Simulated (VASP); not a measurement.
# Ba2Hg (I4/mmm) in VASP: single point with PBEsol

Aim: the single point of Ba2Hg with PBEsol.

Everything below comes from runs of VASP 6.6.1. Logs are shortened: lines on timing, memory, paths and dates and some standing lists are left out, and cuts for length are marked.

## 1. The cell of the first run

It takes space group I4/mmm (No. 139, tetragonal). The conventional cell has a = 4.255 Å, b = 4.255 Å, c = 15.390 Å, α = 90.00°, β = 90.00°, γ = 90.00°. Ba (site symmetry 4mm) has 4 Hg at 3.61 Å and 9 Ba at 4.00 to 4.76 Å within 4.8 Å. Hg (site symmetry 4/mmm) has 8 Ba at 3.61 Å and 4 Hg at 4.26 Å within 4.7 Å.

## 2. Single point, PBEsol

Input file INCAR:

```
PREC = Accurate
ENCUT = 500
EDIFF = 1E-6
ISMEAR = -1
SIGMA = 0.0434
LREAL = F
LASPH = T
NELM = 120
ALGO = Normal
ISIF = 2
LWAVE = F
LCHARG = F
GGA = PS
NBANDS = 23
GGA_COMPAT = F
```

Input file KPOINTS:

```
regular mesh
0
Gamma
  8 8 8
```

Input file POSCAR:

```
Ba2Hg
1.0
    0.0000000000      4.2552060000      0.0000000000
    4.2552060000      0.0000000000      0.0000000000
    2.1276030000      2.1276030000     -7.6948300000
Ba Hg
2 1
Direct
    0.3700000000      0.3700000000      0.2600000000
    0.6300000000      0.6300000000      0.7400000000
    0.0000000000      0.0000000000      0.0000000000
```

Potentials or basis: VASP PAW PBE potentials, release 64 (Ba_sv, Hg).

Launch:

```sh
cat potpaw_PBE.64/Ba_sv/POTCAR potpaw_PBE.64/Hg/POTCAR > POTCAR
mpirun -np 1 vasp_std > vasp.out
```

OUTCAR:

```text
PREC = Accurate
   ENCUT = 500
   EDIFF = 1E-6
   ISMEAR = -1
   LREAL = F
   LASPH = T
   NELM = 120
   ISIF = 2
   GGA = PS

 ion  position               nearest neighbor table
   1  0.370  0.370  0.260-   3 3.61   3 3.61   3 3.61   3 3.61   2 4.00
   2  0.630  0.630  0.740-   3 3.61   3 3.61   3 3.61   3 3.61   1 4.00
   3  0.000  0.000  0.000-   1 3.61   2 3.61   2 3.61   2 3.61   1 3.61   1 3.61   2 3.61   1 3.61

  LATTYP: Found a body centered tetragonal cell.
 ALAT       =     4.2552060000
 C/A-ratio  =     3.6166662672

  Lattice vectors:

 A1 = (  -2.1276030000,   2.1276030000,   7.6948300000)
 A2 = (   2.1276030000,  -2.1276030000,   7.6948300000)
 A3 = (   2.1276030000,   2.1276030000,  -7.6948300000)

Analysis of symmetry for initial positions (statically):
=====================================================================
 Subroutine PRICEL returns:
 Original cell was already a primitive cell.

 Routine SETGRP: Setting up the symmetry group for a
 body centered tetragonal supercell.

 Subroutine GETGRP returns: Found 16 space group operations
 (whereof 16 operations were pure point group operations)
 out of a pool of 16 trial point group operations.

The static configuration has the point symmetry D_4h.

Analysis of symmetry for dynamics (positions and initial velocities):
=====================================================================
 Subroutine PRICEL returns:
 Original cell was already a primitive cell.

 Routine SETGRP: Setting up the symmetry group for a
 body centered tetragonal supercell.

 Subroutine GETGRP returns: Found 16 space group operations
 (whereof 16 operations were pure point group operations)
 out of a pool of 16 trial point group operations.

The dynamic configuration has the point symmetry D_4h.

 Subroutine INISYM returns: Found 16 space group operations
 (whereof 16 operations are pure point group operations),
 and found     1 'primitive' translations

----------------------------------------------------------------------------------------

                                     Primitive cell

  volume of cell :     139.3286

  direct lattice vectors                    reciprocal lattice vectors
     0.000000000  4.255206000  0.000000000     0.000000000  0.235006249  0.064978693
     4.255206000  0.000000000  0.000000000     0.235006249  0.000000000  0.064978693
     2.127603000  2.127603000 -7.694830000     0.000000000  0.000000000 -0.129957387

  length of vectors
     4.255206000  4.255206000  8.262190858     0.243824050  0.243824050  0.129957387

  position of ions in fractional coordinates (direct lattice)
     0.370000000  0.370000000  0.260000000
     0.630000000  0.630000000  0.740000000
     0.000000000  0.000000000  0.000000000

  ion indices of the primitive-cell ions
   primitive index   ion index
                 1           1
                 2           2
                 3           3

----------------------------------------------------------------------------------------

 KPOINTS: regular mesh

Automatic generation of k-mesh.
 Grid dimensions read from file:
 generate k-points for:    8    8    8

 Generating k-lattice:

  Cartesian coordinates                     Fractional coordinates (reciprocal lattice)
     0.000000000  0.029375781  0.008122337     0.125000000  0.000000000 -0.000000000
     0.029375781  0.000000000  0.008122337     0.000000000  0.125000000 -0.000000000
     0.000000000  0.000000000 -0.016244673     0.000000000  0.000000000  0.125000000

  Length of vectors
     0.030478006  0.030478006  0.016244673

  Shift w.r.t. Gamma in fractional coordinates (k-lattice)
     0.000000000  0.000000000  0.000000000

 Subroutine IBZKPT returns following result:
 ===========================================

 Found     59 irreducible k-points:

 Following reciprocal coordinates:
            Coordinates               Weight
  0.000000  0.000000  0.000000      1.000000
  0.125000  0.000000 -0.000000      8.000000
  0.250000  0.000000 -0.000000      8.000000
  0.375000  0.000000 -0.000000      8.000000
  0.500000  0.000000 -0.000000      4.000000
  0.125000  0.125000 -0.000000      8.000000
[... 16 lines left out ...]
  0.250000  0.000000  0.125000      4.000000
  0.375000  0.000000  0.125000      8.000000
 [... further k-points ...]
   k-points           NKPTS =     59   k-points in BZ     NKDIM =     59   number of bands    NBANDS=     23
   number of dos      NEDOS =    301   number of ions     NIONS =      3
   total plane-waves  NPLWV =  61440
   dimension x,y,z NGX =    32 NGY =   32 NGZ =   60
   dimension x,y,z NGXF=    64 NGYF=   64 NGZF=  120
   ions per type =               2   1
   NGX,Y,Z   is equivalent  to a cutoff of  12.50, 12.50, 12.07 a.u.
   NGXF,Y,Z  is equivalent  to a cutoff of  25.00, 25.00, 24.15 a.u.
 SYSTEM =  unknown system
   PREC   = accura    normal or accurate (medium, high low for compatibility)
   ISTART =      0    job   : 0-new  1-cont  2-samecut
   ICHARG =      2    charge: 1-file 2-atom 10-const
   ISPIN  =      1    spin polarized calculation?
   LNONCOLLINEAR =      F non collinear calculations
   LSORBIT =      F    spin-orbit coupling
   LASPH  =      T    aspherical Exc in radial PAW
   ENCUT  =  500.0 eV  36.75 Ry    6.06 a.u.   7.76  7.76 15.06*2*pi/ulx,y,z
   NELM   =    120;   NELMIN=  2; NELMDL= -5     # of ELM steps
   EDIFF  = 0.1E-05   stopping-criterion for ELM
   LREAL  =      F    real-space projection
   EDIFFG = 0.1E-04   stopping-criterion for IOM
   NSW    =      0    number of steps for IOM
   IBRION =     -1    ionic relax: 0-MD 1-quasi-New 2-CG
   NFREE  =      0    steps in history (QN), initial steepest desc. (CG)
   ISIF   =      2    stress and relaxation
   ISYM   =      2    0-nonsym 1-usesym 2-fastsym
   POTIM  = 0.5000    time-step for ionic-motion
   TEBEG  =    0.0;   TEEND  =   0.0 temperature during run
   PSTRESS=    0.0 pullay stress
   NELECT =      32.0000    total number of electrons
   NUPDOWN=      -1.0000    fix difference up-down
   EMIN   =  10.00;   EMAX   =-10.00  energy-range for DOS
   EFERMI =   0.00;   METHOD = LEGACY
   ISMEAR =    -1;   SIGMA  =   0.04  broadening in eV -4-tet -1-fermi 0-gaus
   EFERMI_NEDOS =   21; number of points for ismear=-14 and -15
   IALGO  =     38    algorithm
   IMIX   =      4    mixing-type and parameters
     AMIX     =   0.40;   BMIX     =  1.00
     AMIX_MAG =   1.60;   BMIX_MAG =  1.00
  volume/ion in A,a.u.               =      46.44       313.41
  Fermi-wavevector in a.u.,A,eV,Ry     =   1.002562  1.894568 13.675643  1.005131
  Thomas-Fermi vector in A             =   2.135058
   LORBIT       =      0    0 simple, 1 ext, 2 COOP (PROOUT), +10 PAW based schemes
   GGA     = PS    functional components
   LHFCALC =     F    Hartree Fock is set to
   AEXX    =    0.0000 exact exchange contribution
   IVDW    =     0    specifies the selected vdW correction
   LEPSILON=     F    determine dielectric tensor
   LRPA    =     F    only Hartree local field effects (RPA)
 non-spin polarized calculation
  energy-cutoff  :      500.00
  volume of cell :      139.33
 maximum number of plane-waves:      3557
   NGX = 15   NGY = 15   NGZ = 31

 number of electron      32.0000000 magnetization

 Free energy of the ion-electron system (eV)
  ---------------------------------------------------
  ext. energy  EPLUGINS =         0.00000000
  ---------------------------------------------------
  free energy    TOTEN  =        -6.03172476 eV

  energy without entropy =       -6.01020349  energy(sigma->0) =       -6.02096412

 E-fermi :   1.9432     XC(G=0):  -8.3095

 val. band max:        1.9310431572   @ k =  -0.2500   0.0000   0.3750
 cond. band min:       1.9441289612   @ k =  -0.3750   0.2500   0.0000
 fundamental gap:      0.0130858040
 Fermi energy:         1.9432005799

 k-point     1 :       0.0000    0.0000    0.0000
  band No.  band energies     occupation
      1     -26.7593      2.00000
      2     -26.7207      2.00000
      3     -12.2403      2.00000
      4     -11.7384      2.00000
      5     -11.7384      2.00000
      6     -11.7352      2.00000
[... 15 lines left out ...]
     22       5.1470      0.00000
     23       5.1470      0.00000

 k-point     2 :       0.1250    0.0000   -0.0000
  band No.  band energies     occupation
      1     -26.7548      2.00000
      2     -26.7178      2.00000
      3     -12.2204      2.00000
      4     -11.8103      2.00000
      5     -11.7939      2.00000
      6     -11.7375      2.00000
[... 15 lines left out ...]
     22       4.7018      0.00000
     23       5.1512      0.00000

 k-point     3 :       0.2500    0.0000   -0.0000
  band No.  band energies     occupation
      1     -26.7437      2.00000
      2     -26.7110      2.00000
      3     -12.1720      2.00000
      4     -11.9728      2.00000
      5     -11.9244      2.00000
      6     -11.7365      2.00000
[... 15 lines left out ...]
     22       4.9656      0.00000
     23       5.0264      0.00000

 k-point     4 :       0.3750    0.0000   -0.0000
  band No.  band energies     occupation
      1     -26.7322      2.00000
      2     -26.7044      2.00000
      3     -12.1364      2.00000
      4     -12.1265      2.00000
      5     -12.0321      2.00000
      6     -11.7523      2.00000
[... 15 lines left out ...]
     22       4.7706      0.00000
     23       5.4933      0.00000

 k-point     5 :       0.5000    0.0000   -0.0000
  band No.  band energies     occupation
      1     -26.7274      2.00000
      2     -26.7018      2.00000
      3     -12.1887      2.00000
      4     -12.1472      2.00000
      5     -12.0469      2.00000
      6     -11.7607      2.00000
[... 434 lines left out ...]
 k-point    22 :       0.0000    0.0000    0.1250
  band No.  band energies     occupation
      1     -26.7581      2.00000
      2     -26.7219      2.00000
      3     -12.2256      2.00000
      4     -11.7488      2.00000
      5     -11.7488      2.00000
      6     -11.7420      2.00000
[... 15 lines left out ...]
     22       5.3054      0.00000
     23       5.3054      0.00000

 k-point    23 :       0.2500    0.0000    0.1250
  band No.  band energies     occupation
      1     -26.7446      2.00000
      2     -26.7100      2.00000
      3     -12.1822      2.00000
      4     -11.9633      2.00000
      5     -11.9350      2.00000
      6     -11.7250      2.00000
[... 15 lines left out ...]
     22       4.8950      0.00000
     23       5.0328      0.00000

 k-point    24 :       0.3750    0.0000    0.1250
  band No.  band energies     occupation
      1     -26.7333      2.00000
      2     -26.7033      2.00000
      3     -12.1536      2.00000
      4     -12.0994      2.00000
      5     -12.0556      2.00000
      6     -11.7376      2.00000
[... 15 lines left out ...]
     22       4.8492      0.00000
     23       5.5364      0.00000

 [... further k-points ...]

------------------------ aborting loop because EDIFF is reached ----------------------------------------

  FORCE on cell =-STRESS in cart. coord.  units (eV):
  Direction    XX          YY          ZZ          XY          YZ          ZX
  --------------------------------------------------------------------------------------
  -------------------------------------------------------------------------------------
  Total       -1.1996654     -1.1996654     -1.2550335      0.0000000     -0.0000000      0.0000000
  in kB      -13.7952799    -13.7952799    -14.4319721      0.0000000     -0.0000000      0.0000000
  external PRESSURE =     -14.0075106 kB  Pullay stress =       0.0000000 kB

 VOLUME and BASIS-vectors are now :
 -----------------------------------------------------------------------------
  energy-cutoff  :      500.00
  volume of cell :      139.33
      direct lattice vectors                 reciprocal lattice vectors
     0.000000000  4.255206000  0.000000000     0.000000000  0.235006249  0.064978693
     4.255206000  0.000000000  0.000000000     0.235006249  0.000000000  0.064978693
     2.127603000  2.127603000 -7.694830000     0.000000000  0.000000000 -0.129957387

 POSITION                                       TOTAL-FORCE (eV/Angst)
 -----------------------------------------------------------------------------------
      2.12760      2.12760     -2.00066         0.000000      0.000000      0.142604
      4.25521      4.25521     -5.69417        -0.000000     -0.000000     -0.142604
      0.00000      0.00000      0.00000         0.000000      0.000000      0.000000
 -----------------------------------------------------------------------------------
    total drift:                                0.000000     -0.000000      0.000000

  FREE ENERGIE OF THE ION-ELECTRON SYSTEM (eV)
  ---------------------------------------------------
  free  energy   TOTEN  =        -6.0317247617 eV

  energy  without entropy=       -6.0102034879  energy(sigma->0) =       -6.02096412
```

It took 2.8 min on 1 thread of Intel Xeon (Emerald Rapids), shared host; peak memory 0.35 GiB.

What came out:

| Property | Result |
| --- | --- |
| Free energy | -6.0317 eV |
| Pressure | -1.4 GPa |
| Largest force | 0.143 eV/Å |
| Band gap on the k mesh | zero (bands 16 and 17 overlap by 1.27 eV) |

Forces on the atoms (eV/Å):
```
Ba   0.000  0.000  0.143
Ba   0.000  0.000 -0.143
Hg   0.000  0.000  0.000
```

Caveat: the PAW data sets were made with another functional, which shifts forces and pressure a little; spin-orbit coupling is left out, which moves the levels of the heavy elements.
